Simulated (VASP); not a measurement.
# Lu2MgS4 (Fd-3m) in VASP: single point with LDA

Aim: the single point of Lu2MgS4 with LDA.

Program: VASP 6.6.1. These are calculated values, not measurements. Logs are shortened: lines on timing, memory, paths and dates and some standing lists are left out, and cuts for length are marked.

## Step 1: The cell of the first run

Symmetry: Fd-3m, No. 227, cubic system. The conventional cell has a = 10.761 Å, b = 10.761 Å, c = 10.761 Å, α = 90.00°, β = 90.00°, γ = 90.00°. Mg (site symmetry -43m) has 4 S at 2.44 Å within 3.2 Å. Within 3.5 Å of Lu (site symmetry -3m) lie 6 S at 2.63 Å. Within 3.2 Å of S (site symmetry 3m) lie 1 Mg at 2.44 Å and 3 Lu at 2.63 Å.

## Step 2: Single point, LDA

INCAR reads:

```
SYSTEM = Lu2MgS4
ALGO     = Normal         ! electronic algorithm
EDIFF    = 1E-7           ! SCF threshold, eV
ENCUT    = 520            ! plane-wave cutoff, eV
GGA      = CA             ! functional
ISIF     = 2              ! what is computed and relaxed
ISMEAR   = -1             ! smearing method
LASPH    = .TRUE.         ! aspherical terms in the spheres
LCHARG   = .FALSE.        ! write CHGCAR
LREAL    = .FALSE.        ! projectors in reciprocal space
LWAVE    = .FALSE.        ! write WAVECAR
NBANDS   = 89             ! bands
NELM     = 100            ! most SCF steps
PREC     = Accurate       ! precision mode
SIGMA    = 0.01           ! smearing width, eV
```

KPOINTS reads:

```
k-points
0
G
  4 4 4
  0 0 0
```

POSCAR reads:

```
Lu2MgS4
1.0
    0.0000000000      5.3806925479      5.3806925479
    5.3806925479      0.0000000000      5.3806925479
    5.3806925479      5.3806925479      0.0000000000
Mg Lu S
2 4 8
Direct
    0.0000000000      0.0000000000      0.0000000000
    0.2500000000      0.2500000000      0.2500000000
    0.6250000000      0.6250000000      0.6250000000
    0.6250000000      0.6250000000      0.1250000000
    0.6250000000      0.1250000000      0.6250000000
    0.1250000000      0.6250000000      0.6250000000
    0.8576114160      0.3807961947      0.3807961947
    0.8692038053      0.8692038053      0.8692038053
    0.3923885840      0.8692038053      0.8692038053
    0.3807961947      0.3807961947      0.8576114160
    0.3807961947      0.3807961947      0.3807961947
    0.8692038053      0.3923885840      0.8692038053
    0.8692038053      0.8692038053      0.3923885840
    0.3807961947      0.8576114160      0.3807961947
```

Potentials or basis: VASP PAW PBE potentials, release 64 (Mg, Lu, S).

The run is started by

```console
> cat potpaw_PBE.64/Mg/POTCAR potpaw_PBE.64/Lu/POTCAR potpaw_PBE.64/S/POTCAR > POTCAR
> mpirun -np 1 vasp_std > vasp.out
```

OUTCAR:

```text
SYSTEM = Lu2MgS4
   EDIFF = 1E-7
   ENCUT = 520
   GGA = CA
   ISIF = 2
   ISMEAR = -1
   LASPH = .TRUE.
   LREAL = .FALSE.
   NELM = 100
   PREC = Accurate

 ion  position               nearest neighbor table
   1  0.000  0.000  0.000-   9 2.44  12 2.44  13 2.44   8 2.44
   2  0.250  0.250  0.250-   7 2.44  10 2.44  14 2.44  11 2.44
   3  0.625  0.625  0.625-   7 2.63   9 2.63  10 2.63  12 2.63  13 2.63  14 2.63   4 3.80   5 3.80
                             6 3.80   4 3.80   5 3.80   6 3.80
   4  0.625  0.625  0.125-   8 2.63  11 2.63   9 2.63   7 2.63  12 2.63  14 2.63   3 3.80   3 3.80
                             5 3.80   6 3.80   5 3.80   6 3.80
   5  0.625  0.125  0.625-   8 2.63  11 2.63   9 2.63  10 2.63   7 2.63  13 2.63   3 3.80   4 3.80
                             3 3.80   4 3.80   6 3.80   6 3.80
   6  0.125  0.625  0.625-   8 2.63  11 2.63  10 2.63  12 2.63  13 2.63  14 2.63   3 3.80   4 3.80
                             5 3.80   3 3.80   4 3.80   5 3.80
   7  0.858  0.381  0.381-   2 2.44   3 2.63   4 2.63   5 2.63
   8  0.869  0.869  0.869-   1 2.44   4 2.63   5 2.63   6 2.63
   9  0.392  0.869  0.869-   1 2.44   3 2.63   4 2.63   5 2.63
  10  0.381  0.381  0.858-   2 2.44   3 2.63   5 2.63   6 2.63
  11  0.381  0.381  0.381-   2 2.44   4 2.63   5 2.63   6 2.63
  12  0.869  0.392  0.869-   1 2.44   3 2.63   4 2.63   6 2.63
  13  0.869  0.869  0.392-   1 2.44   3 2.63   5 2.63   6 2.63
  14  0.381  0.858  0.381-   2 2.44   3 2.63   4 2.63   6 2.63

  LATTYP: Found a face centered cubic cell.
 ALAT       =    10.7613850958

  Lattice vectors:

 A1 = (   0.0000000000,   5.3806925479,   5.3806925479)
 A2 = (   5.3806925479,   0.0000000000,   5.3806925479)
 A3 = (   5.3806925479,   5.3806925479,   0.0000000000)

Analysis of symmetry for initial positions (statically):
=====================================================================
 Subroutine PRICEL returns:
 Original cell was already a primitive cell.

 Routine SETGRP: Setting up the symmetry group for a
 face centered cubic supercell.

 Subroutine GETGRP returns: Found 48 space group operations
 (whereof 24 operations were pure point group operations)
 out of a pool of 48 trial point group operations.

The static configuration has the point symmetry T_d .
 The point group associated with its full space group is O_h .

Analysis of symmetry for dynamics (positions and initial velocities):
=====================================================================
 Subroutine PRICEL returns:
 Original cell was already a primitive cell.

 Routine SETGRP: Setting up the symmetry group for a
 face centered cubic supercell.

 Subroutine GETGRP returns: Found 48 space group operations
 (whereof 24 operations were pure point group operations)
 out of a pool of 48 trial point group operations.

The dynamic configuration has the point symmetry T_d .
 The point group associated with its full space group is O_h .

 Subroutine INISYM returns: Found 48 space group operations
 (whereof 24 operations are pure point group operations),
 and found     1 'primitive' translations

----------------------------------------------------------------------------------------

                                     Primitive cell

  volume of cell :     311.5620

  direct lattice vectors                    reciprocal lattice vectors
     0.000000000  5.380692548  5.380692548    -0.092924841  0.092924841  0.092924841
     5.380692548  0.000000000  5.380692548     0.092924841 -0.092924841  0.092924841
     5.380692548  5.380692548  0.000000000     0.092924841  0.092924841 -0.092924841

  length of vectors
     7.609448376  7.609448376  7.609448376     0.160950546  0.160950546  0.160950546

  position of ions in fractional coordinates (direct lattice)
     0.000000000  0.000000000  0.000000000
     0.250000000  0.250000000  0.250000000
     0.625000000  0.625000000  0.625000000
     0.625000000  0.625000000  0.125000000
     0.625000000  0.125000000  0.625000000
     0.125000000  0.625000000  0.625000000
     0.857611416  0.380796195  0.380796195
     0.869203805  0.869203805  0.869203805
     0.392388584  0.869203805  0.869203805
     0.380796195  0.380796195  0.857611416
     0.380796195  0.380796195  0.380796195
     0.869203805  0.392388584  0.869203805
     0.869203805  0.869203805  0.392388584
     0.380796195  0.857611416  0.380796195

  ion indices of the primitive-cell ions
   primitive index   ion index
                 1           1
                 2           2
                 3           3
                 4           4
                 5           5
                 6           6
                 7           7
                 8           8
                 9           9
                10          10
                11          11
                12          12
                13          13
                14          14

----------------------------------------------------------------------------------------

 KPOINTS: k-points

Automatic generation of k-mesh.
 Grid dimensions read from file:
 generate k-points for:    4    4    4

 Generating k-lattice:

  Cartesian coordinates                     Fractional coordinates (reciprocal lattice)
    -0.023231210  0.023231210  0.023231210     0.250000000  0.000000000  0.000000000
     0.023231210 -0.023231210  0.023231210     0.000000000  0.250000000  0.000000000
     0.023231210  0.023231210 -0.023231210     0.000000000  0.000000000  0.250000000

  Length of vectors
     0.040237637  0.040237637  0.040237637

  Shift w.r.t. Gamma in fractional coordinates (k-lattice)
     0.000000000  0.000000000  0.000000000

 Subroutine IBZKPT returns following result:
 ===========================================

 Found      8 irreducible k-points:

 Following reciprocal coordinates:
            Coordinates               Weight
  0.000000  0.000000  0.000000      1.000000
  0.250000  0.000000  0.000000      8.000000
  0.500000  0.000000  0.000000      4.000000
  0.250000  0.250000  0.000000      6.000000
  0.500000  0.250000  0.000000     24.000000
 -0.250000  0.250000  0.000000     12.000000
  0.500000  0.500000  0.000000      3.000000
 -0.250000  0.500000  0.250000      6.000000
   k-points           NKPTS =      8   k-points in BZ     NKDIM =      8   number of bands    NBANDS=     89
   number of dos      NEDOS =    301   number of ions     NIONS =     14
   total plane-waves  NPLWV = 216000
   dimension x,y,z NGX =    60 NGY =   60 NGZ =   60
   dimension x,y,z NGXF=   120 NGYF=  120 NGZF=  120
   ions per type =               2   4   8
   NGX,Y,Z   is equivalent  to a cutoff of  13.11, 13.11, 13.11 a.u.
   NGXF,Y,Z  is equivalent  to a cutoff of  26.22, 26.22, 26.22 a.u.
 SYSTEM =  Lu2MgS4
   PREC   = accura    normal or accurate (medium, high low for compatibility)
   ISTART =      0    job   : 0-new  1-cont  2-samecut
   ICHARG =      2    charge: 1-file 2-atom 10-const
   ISPIN  =      1    spin polarized calculation?
   LNONCOLLINEAR =      F non collinear calculations
   LSORBIT =      F    spin-orbit coupling
   LASPH  =      T    aspherical Exc in radial PAW
   ENCUT  =  520.0 eV  38.22 Ry    6.18 a.u.  14.15 14.15 14.15*2*pi/ulx,y,z
   NELM   =    100;   NELMIN=  2; NELMDL= -5     # of ELM steps
   EDIFF  = 0.1E-06   stopping-criterion for ELM
   LREAL  =      F    real-space projection
   EDIFFG = 0.1E-05   stopping-criterion for IOM
   NSW    =      0    number of steps for IOM
   IBRION =     -1    ionic relax: 0-MD 1-quasi-New 2-CG
   NFREE  =      0    steps in history (QN), initial steepest desc. (CG)
   ISIF   =      2    stress and relaxation
   ISYM   =      2    0-nonsym 1-usesym 2-fastsym
   POTIM  = 0.5000    time-step for ionic-motion
   TEBEG  =    0.0;   TEEND  =   0.0 temperature during run
   PSTRESS=    0.0 pullay stress
   NELECT =     152.0000    total number of electrons
   NUPDOWN=      -1.0000    fix difference up-down
   EMIN   =  10.00;   EMAX   =-10.00  energy-range for DOS
   EFERMI =   0.00;   METHOD = LEGACY
   ISMEAR =    -1;   SIGMA  =   0.01  broadening in eV -4-tet -1-fermi 0-gaus
   EFERMI_NEDOS =   21; number of points for ismear=-14 and -15
   IALGO  =     38    algorithm
   IMIX   =      4    mixing-type and parameters
     AMIX     =   0.40;   BMIX     =  1.00
     AMIX_MAG =   1.60;   BMIX_MAG =  1.00
  volume/ion in A,a.u.               =      22.25       150.18
  Fermi-wavevector in a.u.,A,eV,Ry     =   1.288767  2.435417 22.598205  1.660921
  Thomas-Fermi vector in A             =   2.420701
   LORBIT       =      0    0 simple, 1 ext, 2 COOP (PROOUT), +10 PAW based schemes
   GGA     = CA    functional components
   LHFCALC =     F    Hartree Fock is set to
   AEXX    =    0.0000 exact exchange contribution
   IVDW    =     0    specifies the selected vdW correction
   LEPSILON=     F    determine dielectric tensor
   LRPA    =     F    only Hartree local field effects (RPA)
 non-spin polarized calculation
  energy-cutoff  :      520.00
  volume of cell :      311.56
 maximum number of plane-waves:      8412
 NGX is ok and might be reduce to    60
   NGX = 29   NGY = 29   NGZ = 29

 number of electron     151.9999999 magnetization

 Free energy of the ion-electron system (eV)
  ---------------------------------------------------
  ext. energy  EPLUGINS =         0.00000000
  ---------------------------------------------------
  free energy    TOTEN  =       -88.51900238 eV

  energy without entropy =      -88.51900238  energy(sigma->0) =      -88.51900238

 E-fermi :   2.4746     XC(G=0): -10.0413

 val. band max:        2.1687974113   @ k =   0.0000   0.0000   0.0000
 cond. band min:       3.7224063598   @ k =   0.0000   0.0000   0.0000
 fundamental gap:      1.5536089485
 Fermi energy:         2.4745807105

 k-point     1 :       0.0000    0.0000    0.0000
  band No.  band energies     occupation
      1     -52.3825      2.00000
      2     -52.3764      2.00000
      3     -52.3764      2.00000
      4     -52.3764      2.00000
      5     -23.5291      2.00000
      6     -23.3938      2.00000
[... 80 lines left out ...]
     87       6.6334      0.00000
     88       7.7353      0.00000

 k-point     2 :       0.2500    0.0000    0.0000
  band No.  band energies     occupation
      1     -52.3818      2.00000
      2     -52.3770      2.00000
      3     -52.3764      2.00000
      4     -52.3764      2.00000
      5     -23.5088      2.00000
      6     -23.3893      2.00000
[... 535 lines left out ...]
     87       6.8581      0.00000
     88       6.8581      0.00000

 k-point     8 :      -0.2500    0.5000    0.2500
  band No.  band energies     occupation
      1     -52.3794      2.00000
      2     -52.3794      2.00000
      3     -52.3764      2.00000
      4     -52.3764      2.00000
      5     -23.4345      2.00000
      6     -23.4345      2.00000
[... 80 lines left out ...]
     87       7.1108      0.00000
     88       7.1323      0.00000
 [bands above 88 left out]

------------------------ aborting loop because EDIFF is reached ----------------------------------------

  FORCE on cell =-STRESS in cart. coord.  units (eV):
  Direction    XX          YY          ZZ          XY          YZ          ZX
  --------------------------------------------------------------------------------------
  -------------------------------------------------------------------------------------
  Total        0.8033734      0.8033734      0.8033734     -0.0000000     -0.0000000     -0.0000000
  in kB        4.1312692      4.1312692      4.1312692     -0.0000000     -0.0000000     -0.0000000
  external PRESSURE =       4.1312692 kB  Pullay stress =       0.0000000 kB

 VOLUME and BASIS-vectors are now :
 -----------------------------------------------------------------------------
  energy-cutoff  :      520.00
  volume of cell :      311.56
      direct lattice vectors                 reciprocal lattice vectors
     0.000000000  5.380692548  5.380692548    -0.092924841  0.092924841  0.092924841
     5.380692548  0.000000000  5.380692548     0.092924841 -0.092924841  0.092924841
     5.380692548  5.380692548  0.000000000     0.092924841  0.092924841 -0.092924841

 POSITION                                       TOTAL-FORCE (eV/Angst)
 -----------------------------------------------------------------------------------
      0.00000      0.00000      0.00000        -0.000000     -0.000000     -0.000000
      2.69035      2.69035      2.69035        -0.000000     -0.000000     -0.000000
      6.72587      6.72587      6.72587        -0.000000     -0.000000     -0.000000
      4.03552      4.03552      6.72587        -0.000000     -0.000000     -0.000000
      4.03552      6.72587      4.03552        -0.000000     -0.000000     -0.000000
      6.72587      4.03552      4.03552        -0.000000     -0.000000     -0.000000
      4.09789      6.66349      6.66349        -0.029217      0.029217      0.029217
      9.35384      9.35384      9.35384         0.029217      0.029217      0.029217
      9.35384      6.78824      6.78824         0.029217     -0.029217     -0.029217
      6.66349      6.66349      4.09789         0.029217      0.029217     -0.029217
      4.09789      4.09789      4.09789        -0.029217     -0.029217     -0.029217
      6.78824      9.35384      6.78824        -0.029217      0.029217     -0.029217
      6.78824      6.78824      9.35384        -0.029217     -0.029217      0.029217
      6.66349      4.09789      6.66349         0.029217     -0.029217      0.029217
 -----------------------------------------------------------------------------------
    total drift:                               -0.000000      0.000000      0.000000

  FREE ENERGIE OF THE ION-ELECTRON SYSTEM (eV)
  ---------------------------------------------------
  free  energy   TOTEN  =       -88.5190023764 eV

  energy  without entropy=      -88.5190023764  energy(sigma->0) =      -88.51900238
```

Run time: 13 min. Hardware: 1 thread of AMD EPYC 7R43 (Zen 3), shared host; peak memory 0.42 GiB.

What came out:

```
Free energy            : -88.5190 eV
Pressure               : 0.4 GPa
Largest force          : 0.051 eV/Å
Band gap on the k mesh : 1.55 eV
```

Forces on the atoms (eV/Å):
```
Mg   0.000  0.000  0.000
Mg   0.000  0.000  0.000
Lu   0.000  0.000  0.000
Lu   0.000  0.000  0.000
Lu   0.000  0.000  0.000
Lu   0.000  0.000  0.000
S   -0.029  0.029  0.029
S    0.029  0.029  0.029
S    0.029 -0.029 -0.029
S    0.029  0.029 -0.029
S   -0.029 -0.029 -0.029
S   -0.029  0.029 -0.029
S   -0.029 -0.029  0.029
S    0.029 -0.029  0.029
```

Levels at points of the mesh, in eV from the valence-band top:
```
           k point  band 74  band 75  band 76  band 77  band 78  band 79
(0.00, 0.00, 0.00)     0.00     0.00     0.00     1.55     1.99     1.99
(0.50, 0.00, 0.00)    -0.47    -0.28    -0.28     2.72     2.94     2.94
(0.50, 0.50, 0.00)    -0.91    -0.52    -0.52     2.56     2.56     4.17
```

Caveat: the PAW data sets were made with another functional, which shifts forces and pressure a little; spin-orbit coupling is left out, which moves the levels of the heavy elements.
